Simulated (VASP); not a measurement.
## YMg5: single point with r2SCAN

YMg5:

```xyz
6
Lattice="5.7755 0.0000 0.0000 -2.8878 5.0017 0.0000 0.0000 0.0000 5.0839" Properties=species:S:1:pos:R:3 pbc="T T T"
Y     0.0000    0.0000    2.5419
Mg   -1.7817    3.0860    0.0000
Mg    3.5634    0.0000    0.0000
Mg    1.1061    1.9158    0.0000
Mg    2.8878    1.6672    2.5419
Mg    0.0000    3.3345    2.5419
```

```yaml
Program: VASP 6.6.1
Task: single point
Functional: r2SCAN
Potentials_or_basis: VASP PAW PBE potentials, release 64 (Y_sv, Mg)
Cutoff: 520 eV
k_mesh: 9 × 9 × 8
Occupations: gaussian, width 0.1 eV
Spin: no spin polarisation
```

The pressure is -0.2 GPa and the largest force is 0.008 eV/Å. The band gap on the k mesh is zero (an odd number of electrons leaves a band half filled).

Forces in eV/Å, atoms in the order of the input:
```
Y    0.000  0.000  0.000
Mg   0.004 -0.007  0.000
Mg  -0.008  0.000  0.000
Mg   0.004  0.007  0.000
Mg   0.000  0.000  0.000
Mg   0.000  0.000  0.000
```

Levels at points of the mesh, in eV from the Fermi level:
| k point | band 9 | band 10 | band 11 | band 12 | band 13 | band 14 |
| --- | --- | --- | --- | --- | --- | --- |
| (0.00, 0.00, 0.00) | -1.31 | -1.15 | -0.13 | -0.13 | 0.54 | 1.22 |
| (0.00, 0.00, 0.50) | -0.48 | -0.45 | -0.45 | 1.00 | 1.00 | 1.12 |

It took 8.9 min on 1 thread of Intel(R) Xeon(R) 6975P-C (Granite Rapids) (shared host), peak memory 0.45 GiB.

Caveat: the PAW data sets were made with another functional, which shifts forces and pressure a little.
